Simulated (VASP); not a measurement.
## Lattice of Nb across functionals and dispersion corrections

How close do the usual functionals, with and without dispersion, come to the cell of Nb? The levels: PBE, LDA, r2SCAN and PBE + D3(BJ). The start is a cell from a database of measured crystal structures.

Program: VASP 6.6.1. Level of theory: PBE; plane waves and PAW (Nb_sv), in the first sound run; inputs show where later runs differ. Results are calculated unless marked as measured.

The experiments to compare with:

“Metal-Ceramic Beads Based on Niobium and Alumina Produced by Alginate Gelation” (2021, pmc:8509643) reports for Nb, by powder XRD, Rietveld refinement (commercial niobium raw powder with minor carbide and oxide phases): lattice constant a (a of elemental niobium) 3.3058 Å [Commercial niobium powder with minor Nb2C and NbO; possible dissolved interstitial …].

**1. Set-up**

Before any relaxation, the start is as follows. Symmetry: Im-3m, No. 229, cubic system. The conventional cell has a = 3.301 Å, b = 3.301 Å, c = 3.301 Å, α = 90.00°, β = 90.00°, γ = 90.00°. Nearest to Nb lie 8 Nb at 2.86 Å.

As a file:

```cif
data_structure
_symmetry_space_group_name_H-M 'Im-3m'
_symmetry_Int_Tables_number 229
_cell_length_a 3.3012
_cell_length_b 3.3012
_cell_length_c 3.3012
_cell_angle_alpha 90.000
_cell_angle_beta 90.000
_cell_angle_gamma 90.000
_cell_volume 35.98
loop_
_atom_site_label
_atom_site_type_symbol
_atom_site_symmetry_multiplicity
_atom_site_Wyckoff_symbol
_atom_site_fract_x
_atom_site_fract_y
_atom_site_fract_z
_atom_site_occupancy
Nb1 Nb 2 a 0.00000 0.00000 0.00000 1
```

**2. Relaxation with PBE**

The start need not lie at this functional's minimum. ISIF = 3 frees volume, shape and positions, and EDIFFG sets the threshold on forces and stress at which the search stops. PBE, the usual starting point, adds the gradient of the density.

INCAR

```
SYSTEM = Nb
PREC = Accurate
ENCUT = 520
EDIFF = 1E-06
NELM = 100
ISMEAR = -1
SIGMA = 0.05
LREAL = .FALSE.
ALGO = Normal
GGA = PE
NBANDS = 12
LASPH = .TRUE.
LORBIT = 11
LWAVE = .FALSE.
LCHARG = .FALSE.
KPAR = 2
IBRION = 2
NSW = 60
ISIF = 3
EDIFFG = -0.01
```

POSCAR

```
Nb
1.0
   -1.6506050000      1.6506050000      1.6506050000
    1.6506050000     -1.6506050000      1.6506050000
    1.6506050000      1.6506050000     -1.6506050000
Nb
1
Direct
    0.0000000000      0.0000000000      0.0000000000
```

KPOINTS

```
Automatic mesh
0
Gamma
8 8 8
0 0 0
```

PAW data sets: Nb_sv (PBE family, release 64).

Command:

```sh
> mpirun -np 2 vasp_std
```

Output:

```text
[banner, memory and clock lines left out]
running    2 mpi-ranks, on    1 nodes
 distrk:  each k-point on    1 cores,    2 groups
 distr:  one band on    1 cores,    1 groups

 POSCAR found type information on POSCAR Nb
 POSCAR found :  1 types and       1 ions
 LDA part: xc-table for (Slater+PW92), standard interpolation
 POSCAR, INCAR and KPOINTS ok, starting setup
 FFT: planning ... GRIDC
 FFT: planning ... GRID_SOFT
 FFT: planning ... GRID
 WAVECAR not read
 entering main loop
       N       E                     dE             d eps       ncg     rms          rms(c)
DAV:   1     0.115095371629E+03    0.11510E+03   -0.74039E+03   696   0.109E+03
DAV:   2    -0.599330057350E+01   -0.12109E+03   -0.11654E+03   760   0.388E+02
DAV:   3    -0.104066727089E+02   -0.44134E+01   -0.42809E+01   988   0.661E+01
DAV:   4    -0.106682854230E+02   -0.26161E+00   -0.26027E+00  1020   0.147E+01
DAV:   5    -0.106765191785E+02   -0.82338E-02   -0.82318E-02   964   0.205E+00    0.714E+00
DAV:   6    -0.102893193733E+02    0.38720E+00   -0.58412E-01  1124   0.978E+00    0.251E+00
DAV:   7    -0.102417347339E+02    0.47585E-01   -0.19194E-01  1140   0.557E+00    0.987E-01
DAV:   8    -0.102471535246E+02   -0.54188E-02   -0.12805E-02   844   0.149E+00    0.541E-02
DAV:   9    -0.102472055582E+02   -0.52034E-04   -0.10620E-03  1128   0.334E-01    0.426E-02
DAV:  10    -0.102472242933E+02   -0.18735E-04   -0.26879E-05   856   0.687E-02    0.133E-02
DAV:  11    -0.102472176919E+02    0.66014E-05   -0.50110E-06   892   0.376E-02    0.206E-03
DAV:  12    -0.102472175779E+02    0.11403E-06   -0.12752E-07   496   0.457E-03
   1 F= -.10247218E+02 E0= -.10241584E+02  d E =-.102472E+02
 curvature:   0.00 expect dE= 0.000E+00 dE for cont linesearch  0.000E+00
 trial: gam= 0.00000 g(F)=  0.314E-62 g(S)=  0.446E-02 ort = 0.000E+00 (trialstep = 0.100E+01)
 search vector abs. value=  0.446E-02
 bond charge predicted
       N       E                     dE             d eps       ncg     rms          rms(c)
DAV:   1    -0.103354115097E+02   -0.88194E-01   -0.24968E+00   932   0.226E+01    0.233E+00
DAV:   2    -0.102510880160E+02    0.84323E-01   -0.20492E-01  1020   0.590E+00    0.712E-01
DAV:   3    -0.102416271250E+02    0.94609E-02   -0.70553E-02  1216   0.264E+00    0.402E-01
DAV:   4    -0.102433083047E+02   -0.16812E-02   -0.14649E-03   868   0.401E-01    0.221E-01
DAV:   5    -0.102452331198E+02   -0.19248E-02   -0.44384E-03  1148   0.448E-01    0.956E-02
DAV:   6    -0.102452322473E+02    0.87258E-06   -0.14515E-04   820   0.144E-01    0.191E-02
DAV:   7    -0.102452261107E+02    0.61366E-05   -0.15740E-05  1044   0.422E-02    0.100E-02
DAV:   8    -0.102452271076E+02   -0.99697E-06   -0.87111E-07   600   0.109E-02
   2 F= -.10245227E+02 E0= -.10239623E+02  d E =0.199047E-02
 trial-energy change:    0.001990  1 .order    0.001970   -0.004463    0.008402
 step:   0.3447(harm=  0.3469)  dis= 0.00000  next Energy=   -10.247986 (dE=-0.768E-03)
 bond charge predicted
       N       E                     dE             d eps       ncg     rms          rms(c)
DAV:   1    -0.102859286962E+02   -0.40703E-01   -0.10633E+00   928   0.148E+01    0.154E+00
DAV:   2    -0.102509442561E+02    0.34984E-01   -0.83166E-02  1000   0.380E+00    0.477E-01
DAV:   3    -0.102464533011E+02    0.44910E-02   -0.30493E-02  1244   0.177E+00    0.283E-01
DAV:   4    -0.102472057469E+02   -0.75245E-03   -0.68619E-04   952   0.285E-01    0.140E-01
DAV:   5    -0.102479905203E+02   -0.78477E-03   -0.20360E-03  1148   0.309E-01    0.616E-02
DAV:   6    -0.102479767750E+02    0.13745E-04   -0.63845E-05   804   0.959E-02    0.850E-03
DAV:   7    -0.102479767015E+02    0.73520E-07   -0.14146E-05  1088   0.260E-02    0.467E-03
DAV:   8    -0.102479767373E+02   -0.35738E-07   -0.15451E-07   456   0.401E-03
   3 F= -.10247977E+02 E0= -.10242351E+02  d E =-.759159E-03
 curvature:  -0.17 expect dE=-0.267E-07 dE for cont linesearch -0.267E-07
 trial: gam= 0.00000 g(F)=  0.293E-62 g(S)=  0.154E-06 ort =-0.262E-04 (trialstep = 0.869E+00)
 search vector abs. value=  0.154E-06
 reached required accuracy - stopping structural energy minimisation
```

Elapsed: 5 s, on 2 MPI ranks of Intel Xeon 6975P-C (Granite Rapids), shared host; peak memory 0.25 GiB; 9.1 s of CPU time.

Lines that name or quote the potential files are left out of all logs, and their timing lines are given in words.

OUTCAR, selected parts (step 2):

```text
ion  position               nearest neighbor table
   1  0.000  0.000  0.000-

  LATTYP: Found a body centered cubic cell.
 ALAT       =     3.3012100000

 Subroutine GETGRP returns: Found 48 space group operations
 (whereof 48 operations were pure point group operations)

The static configuration has the point symmetry O_h .

 Found     29 irreducible k-points:

   k-points           NKPTS =     29   k-points in BZ     NKDIM =     29   number of bands    NBANDS=     12

   dimension x,y,z NGX =    24 NGY =   24 NGZ =   24
   dimension x,y,z NGXF=    48 NGYF=   48 NGZF=   48

   ENCUT  =  520.0 eV  38.22 Ry    6.18 a.u.   5.32  5.32  5.32*2*pi/ulx,y,z

   NELECT =      13.0000    total number of electrons

 k-points in reciprocal lattice and weights: Automatic mesh
   0.00000000  0.00000000  0.00000000       0.002
   0.12500000  0.00000000  0.00000000       0.023
   0.25000000  0.00000000  0.00000000       0.023
   0.37500000  0.00000000  0.00000000       0.023
   0.50000000  0.00000000  0.00000000       0.012
   0.12500000  0.12500000  0.00000000       0.047
   0.25000000  0.12500000  0.00000000       0.094
   0.37500000  0.12500000  0.00000000       0.094
   0.25000000  0.25000000  0.00000000       0.047
[...]
0.50000000  0.50000000  0.37500000       0.023
   0.50000000  0.50000000  0.50000000       0.002

 average (electrostatic) potential at core
       1 -76.9286

 E-fermi :  10.9459

 k-point     1 :       0.0000    0.0000    0.0000
  band No.  band energies     occupation
      1     -43.3306      2.00000
      2     -18.6416      2.00000
      3     -18.6416      2.00000
      4     -18.6416      2.00000
      5       5.1406      2.00000
      6      11.4285      0.00013
      7      11.4285      0.00013
      8      11.4285      0.00013
      9      14.3139      0.00000
     10      14.3139      0.00000
    ...

 k-point     2 :       0.1250    0.0000    0.0000
  band No.  band energies     occupation
      1     -43.2965      2.00000
      2     -18.8486      2.00000
      3     -18.7048      2.00000
      4     -18.6433      2.00000
      5       5.7546      2.00000
      6      11.0634      0.17434
      7      11.3021      0.00161
      8      12.0320      0.00000
      9      13.8672      0.00000
     10      14.3249      0.00000
    ...

 k-point     3 :       0.2500    0.0000    0.0000
  band No.  band energies     occupation
    ...
      3     -18.8545      2.00000
      4     -18.6475      2.00000
      5       7.0744      2.00000
      6      10.3045      1.99999
      7      10.9636      0.82525
      8      13.7203      0.00000
      9      13.8016      0.00000
     10      14.4643      0.00000
     11      25.3932      0.00000
     12      26.9213      0.00000

  Total       -0.0010311     -0.0010311     -0.0010311     -0.0000000     -0.0000000     -0.0000000
  in kB       -0.0910383     -0.0910383     -0.0910383     -0.0000000     -0.0000000     -0.0000000
  external PRESSURE =      -0.0910383 kB  Pullay stress =       0.0000000 kB

  energy-cutoff  :      520.00
  volume of cell :       18.15
      direct lattice vectors                 reciprocal lattice vectors
    -1.655424889  1.655424889  1.655424889     0.000000000  0.302037261  0.302037261
     1.655424889 -1.655424889  1.655424889     0.302037261  0.000000000  0.302037261
     1.655424889  1.655424889 -1.655424889     0.302037261  0.302037261  0.000000000

 POSITION                                       TOTAL-FORCE (eV/Angst)
 -----------------------------------------------------------------------------------
      0.00000      0.00000      0.00000        -0.000000      0.000000      0.000000
 -----------------------------------------------------------------------------------
    total drift:                                0.000000      0.000000     -0.000000

  FREE ENERGIE OF THE ION-ELECTRON SYSTEM (eV)
  ---------------------------------------------------
  free  energy   TOTEN  =       -10.2479767373 eV

  energy  without entropy=      -10.2367249222  energy(sigma->0) =      -10.24235083

 reached required accuracy - stopping structural energy minimisation

 total charge
# of ion       s       p       d       tot
------------------------------------------
    1        2.222   6.000   2.483  10.705

[... 3 further parts left out ...]
```

This run has no spin polarisation. Its electron count is odd, so without a moment it is a metal by construction. The k-mesh is coarse for a metal. The run keeps the 48 symmetry operations of its start, so it cannot find a distortion of lower symmetry.

The steps of the relaxation:

| step | energy less that of the first step (eV) | largest force (eV/Å) | pressure (GPa) | volume (Å³) |
| --- | --- | --- | --- | --- |
| 1 | 0.0000 | 0.0000 | 1.56 | 17.99 |
| 2 | 0.0020 | 0.0000 | -2.87 | 18.45 |
| 3 | -0.0008 | 0.0000 | -0.01 | 18.15 |

| conventional cell, symmetrised | before | after | change |
| --- | --- | --- | --- |
| a (Å) | 3.301 | 3.311 | +0.3 % |
| b (Å) | 3.301 | 3.311 | +0.3 % |
| c (Å) | 3.301 | 3.311 | +0.3 % |
| volume (Å³/atom) | 17.99 | 18.15 | +0.9 % |

Final coordinates:

```cif
data_structure
_symmetry_space_group_name_H-M 'P 1'
_symmetry_Int_Tables_number 1
_cell_length_a 2.8673
_cell_length_b 2.8673
_cell_length_c 2.8673
_cell_angle_alpha 109.471
_cell_angle_beta 109.471
_cell_angle_gamma 109.471
_cell_volume 18.15
loop_
_atom_site_label
_atom_site_type_symbol
_atom_site_fract_x
_atom_site_fract_y
_atom_site_fract_z
_atom_site_occupancy
Nb1 Nb 0.00000 0.00000 0.00000 1
```

This step gave:

* electrons: 13
* bands: 12
* irreducible k-points: 29
* symmetry operations: 48
* free energy (TOTEN): -10.25 eV
* energy at zero smearing: -10.24 eV
* Fermi energy: 10.95 eV
* pressure: -0.009104 GPa
* metallic: yes
* SCF cycles over all ionic steps: 28

It ends with forces that vanish by symmetry and a pressure of -0.01 GPa. The volume lies +0.9 % from that of the database's start. The conventional cell has a = 3.311 Å.

**3. Relaxation with LDA**

This step: LDA; plane waves and PAW (Nb_sv) (VASP 6.6.1).

LDA, the lowest rung, knows the local density alone.

INCAR: that of step 2 with these lines changed.

```diff
@@ -9,3 +9,3 @@
 ALGO = Normal
-GGA = PE
+GGA = CA
 NBANDS = 12
```

POSCAR is that of step 2.

KPOINTS is that of step 2.

Command:

```sh
> mpirun -np 2 vasp_std
```

Output:

```text
[banner, memory and clock lines left out]
running    2 mpi-ranks, on    1 nodes
 distrk:  each k-point on    1 cores,    2 groups
 distr:  one band on    1 cores,    1 groups

 POSCAR found type information on POSCAR Nb
 POSCAR found :  1 types and       1 ions
|                                                                             |
|               ----> ADVICE to this user running VASP <----                  |
|                                                                             |
|     You enforced a specific xc type in the INCAR file but a different       |
|     [... a line on the potential file left out ...]
|     I HOPE YOU KNOW WHAT YOU ARE DOING!                                     |
|                                                                             |

 LDA part: xc-table for (Slater(with rela. corr.)+CA(PZ))
 , standard interpolation
 POSCAR, INCAR and KPOINTS ok, starting setup
 FFT: planning ... GRIDC
 FFT: planning ... GRID_SOFT
 FFT: planning ... GRID
 WAVECAR not read
 entering main loop
       N       E                     dE             d eps       ncg     rms          rms(c)
DAV:   1     0.113323849889E+03    0.11332E+03   -0.73874E+03   696   0.109E+03
DAV:   2    -0.721512894142E+01   -0.12054E+03   -0.11602E+03   760   0.386E+02
DAV:   3    -0.115866957384E+02   -0.43716E+01   -0.42412E+01   988   0.656E+01
DAV:   4    -0.118450268658E+02   -0.25833E+00   -0.25702E+00  1020   0.145E+01
DAV:   5    -0.118530051437E+02   -0.79783E-02   -0.79764E-02   964   0.202E+00    0.756E+00
DAV:   6    -0.113697618031E+02    0.48324E+00   -0.68989E-01  1128   0.102E+01    0.259E+00
DAV:   7    -0.113045198663E+02    0.65242E-01   -0.20109E-01  1140   0.535E+00    0.953E-01
DAV:   8    -0.113070372784E+02   -0.25174E-02   -0.12008E-02   824   0.140E+00    0.647E-02
DAV:   9    -0.113070866282E+02   -0.49350E-04   -0.86033E-04  1164   0.298E-01    0.275E-02
DAV:  10    -0.113070963418E+02   -0.97136E-05   -0.15135E-05   836   0.444E-02    0.126E-02
DAV:  11    -0.113070949356E+02    0.14063E-05   -0.57239E-06   908   0.356E-02    0.308E-03
DAV:  12    -0.113070948899E+02    0.45702E-07   -0.26574E-07   528   0.717E-03
   1 F= -.11307095E+02 E0= -.11301244E+02  d E =-.113071E+02
 curvature:   0.00 expect dE= 0.000E+00 dE for cont linesearch  0.000E+00
 trial: gam= 0.00000 g(F)=  0.938E-62 g(S)=  0.114E+00 ort = 0.000E+00 (trialstep = 0.100E+01)
 search vector abs. value=  0.114E+00
 bond charge predicted
       N       E                     dE             d eps       ncg     rms          rms(c)
DAV:   1    -0.135471679761E+02   -0.22401E+01   -0.65739E+01   944   0.117E+02    0.140E+01
DAV:   2    -0.114876204465E+02    0.20595E+01   -0.45851E+00   956   0.293E+01    0.398E+00
DAV:   3    -0.111533899675E+02    0.33423E+00   -0.18961E+00  1168   0.150E+01    0.298E+00
DAV:   4    -0.112025860379E+02   -0.49196E-01   -0.61475E-02   980   0.280E+00    0.120E+00
DAV:   5    -0.112424323643E+02   -0.39846E-01   -0.16611E-01  1100   0.303E+00    0.568E-01
DAV:   6    -0.112392729045E+02    0.31595E-02   -0.56090E-03   924   0.806E-01    0.148E-01
DAV:   7    -0.112390632122E+02    0.20969E-03   -0.33013E-03  1088   0.434E-01    0.256E-02
DAV:   8    -0.112390639327E+02   -0.72049E-06   -0.61333E-05   804   0.772E-02    0.834E-03
DAV:   9    -0.112390641558E+02   -0.22312E-06   -0.30339E-06   884   0.256E-02
   2 F= -.11239064E+02 E0= -.11232677E+02  d E =0.680307E-01
[...]
3 F= -.11326427E+02 E0= -.11320505E+02  d E =-.193323E-01
 curvature:  -0.15 expect dE=-0.178E-04 dE for cont linesearch -0.178E-04
 ZBRENT: interpolating
 opt :   0.3330  next Energy=   -11.326444 (dE=-0.193E-01)
 bond charge predicted
       N       E                     dE             d eps       ncg     rms          rms(c)
DAV:   1    -0.113266515694E+02   -0.22465E-03   -0.57187E-03   936   0.109E+00    0.120E-01
DAV:   2    -0.113264585776E+02    0.19299E-03   -0.45022E-04  1040   0.283E-01    0.340E-02
DAV:   3    -0.113264361261E+02    0.22451E-04   -0.16144E-04  1216   0.130E-01    0.220E-02
DAV:   4    -0.113264404102E+02   -0.42841E-05   -0.37127E-06   864   0.207E-02    0.112E-02
DAV:   5    -0.113264447775E+02   -0.43673E-05   -0.11567E-05  1100   0.246E-02    0.459E-03
DAV:   6    -0.113264447060E+02    0.71548E-07   -0.30915E-07   460   0.705E-03
   4 F= -.11326445E+02 E0= -.11320518E+02  d E =-.193498E-01
 curvature:  -0.15 expect dE=-0.402E-07 dE for cont linesearch -0.402E-07
 trial: gam=-0.00156 g(F)=  0.220E-62 g(S)=  0.277E-06 ort = 0.178E-03 (trialstep = 0.867E+00)
 search vector abs. value=  0.101E-09
 reached required accuracy - stopping structural energy minimisation
```

Wall time 4.8 s (2 MPI ranks); peak memory 0.25 GiB.

Parts of OUTCAR (step 3):

```text
The static configuration has the point symmetry O_h .

 Found     29 irreducible k-points:

   NELECT =      13.0000    total number of electrons

 E-fermi :  11.4237

 k-point     1 :       0.0000    0.0000    0.0000
  band No.  band energies     occupation
      1     -42.4817      2.00000
      2     -17.8198      2.00000
      3     -17.8198      2.00000
      4     -17.8198      2.00000
      5       5.5619      2.00000
      6      11.8593      0.00033
      7      11.8593      0.00033
      8      11.8593      0.00033
      9      14.9193      0.00000
     10      14.9193      0.00000
    ...

 k-point     2 :       0.1250    0.0000    0.0000
  band No.  band energies     occupation
    ...
      2     -18.0692      2.00000
      3     -17.8951      2.00000
      4     -17.8223      2.00000
      5       6.2133      2.00000
      6      11.4655      0.60461
      7      11.7272      0.00461
      8      12.5097      0.00000
      9      14.4319      0.00000
     10      14.9288      0.00000
     11      26.4163      0.00000
    ...

  Total       -0.0013840     -0.0013840     -0.0013840     -0.0000000      0.0000000     -0.0000000
  in kB       -0.1286881     -0.1286881     -0.1286881     -0.0000000      0.0000000     -0.0000000
  external PRESSURE =      -0.1286881 kB  Pullay stress =       0.0000000 kB

  energy-cutoff  :      520.00
  volume of cell :       17.23
      direct lattice vectors                 reciprocal lattice vectors
    -1.627091529  1.627091529  1.627091529     0.000000000  0.307296788  0.307296788
     1.627091529 -1.627091529  1.627091529     0.307296788  0.000000000  0.307296788
     1.627091529  1.627091529 -1.627091529     0.307296788  0.307296788  0.000000000

 POSITION                                       TOTAL-FORCE (eV/Angst)
 -----------------------------------------------------------------------------------
      0.00000      0.00000     -0.00000        -0.000000      0.000000     -0.000000
 -----------------------------------------------------------------------------------
    total drift:                                0.000000      0.000000     -0.000000

  FREE ENERGIE OF THE ION-ELECTRON SYSTEM (eV)
  ---------------------------------------------------
  free  energy   TOTEN  =       -11.3264447060 eV

  energy  without entropy=      -11.3145920876  energy(sigma->0) =      -11.32051840

 total charge
# of ion       s       p       d       tot
------------------------------------------
    1        2.234   6.001   2.562  10.797

[... 8 parts as in an earlier step ...]

[... 5 further parts left out ...]
```

The PAW data sets were made with PBE, though LDA sets exist; this is a small mismatch.

Step by step:

| step | energy less that of the first step (eV) | largest force (eV/Å) | pressure (GPa) | volume (Å³) |
| --- | --- | --- | --- | --- |
| 1 | 0.0000 | 0.0000 | -7.90 | 17.99 |
| 2 | 0.0680 | 0.0000 | 20.70 | 15.78 |
| 3 | -0.0193 | 0.0000 | -0.26 | 17.25 |
| 4 | -0.0193 | 0.0000 | -0.01 | 17.23 |

| conventional cell, symmetrised | before | after | change |
| --- | --- | --- | --- |
| a (Å) | 3.301 | 3.254 | -1.4 % |
| b (Å) | 3.301 | 3.254 | -1.4 % |
| c (Å) | 3.301 | 3.254 | -1.4 % |
| volume (Å³/atom) | 17.99 | 17.23 | -4.2 % |

The relaxed structure:

```cif
data_structure
_symmetry_space_group_name_H-M 'P 1'
_symmetry_Int_Tables_number 1
_cell_length_a 2.8182
_cell_length_b 2.8182
_cell_length_c 2.8182
_cell_angle_alpha 109.471
_cell_angle_beta 109.471
_cell_angle_gamma 109.471
_cell_volume 17.23
loop_
_atom_site_label
_atom_site_type_symbol
_atom_site_fract_x
_atom_site_fract_y
_atom_site_fract_z
_atom_site_occupancy
Nb1 Nb 0.00000 0.00000 0.00000 1
```

This step gave:

```
free energy (TOTEN)             : -11.33 eV
energy at zero smearing         : -11.32 eV
Fermi energy                    : 11.42 eV
pressure                        : -0.01287 GPa
SCF cycles over all ionic steps : 36
```

It ends at 17.23 Å³/atom, -4.2 % from the start, with -0.01 GPa left. The conventional cell has a = 3.254 Å.

[end of part 1 of 2]

[Lines on the potential files, build, host, timing and source positions are cut from VASP's logs without a mark.]

[Logs are printed without paths, hosts, clocks, repeated set-up lines and the standing remarks that a program may print on its own settings, such as how far it seeks lower states.]

[Hosts, paths, dates, database ids (printed as entryN), source tags and the programs' standing remarks are cut or masked in the printed files.]

[A measured line is paired with the nearest computed mode of its activity, which favours agreement.]

[In band tables of VASP the shares of atoms and orbitals are scaled to a sum of 1 inside the atoms' spheres.]
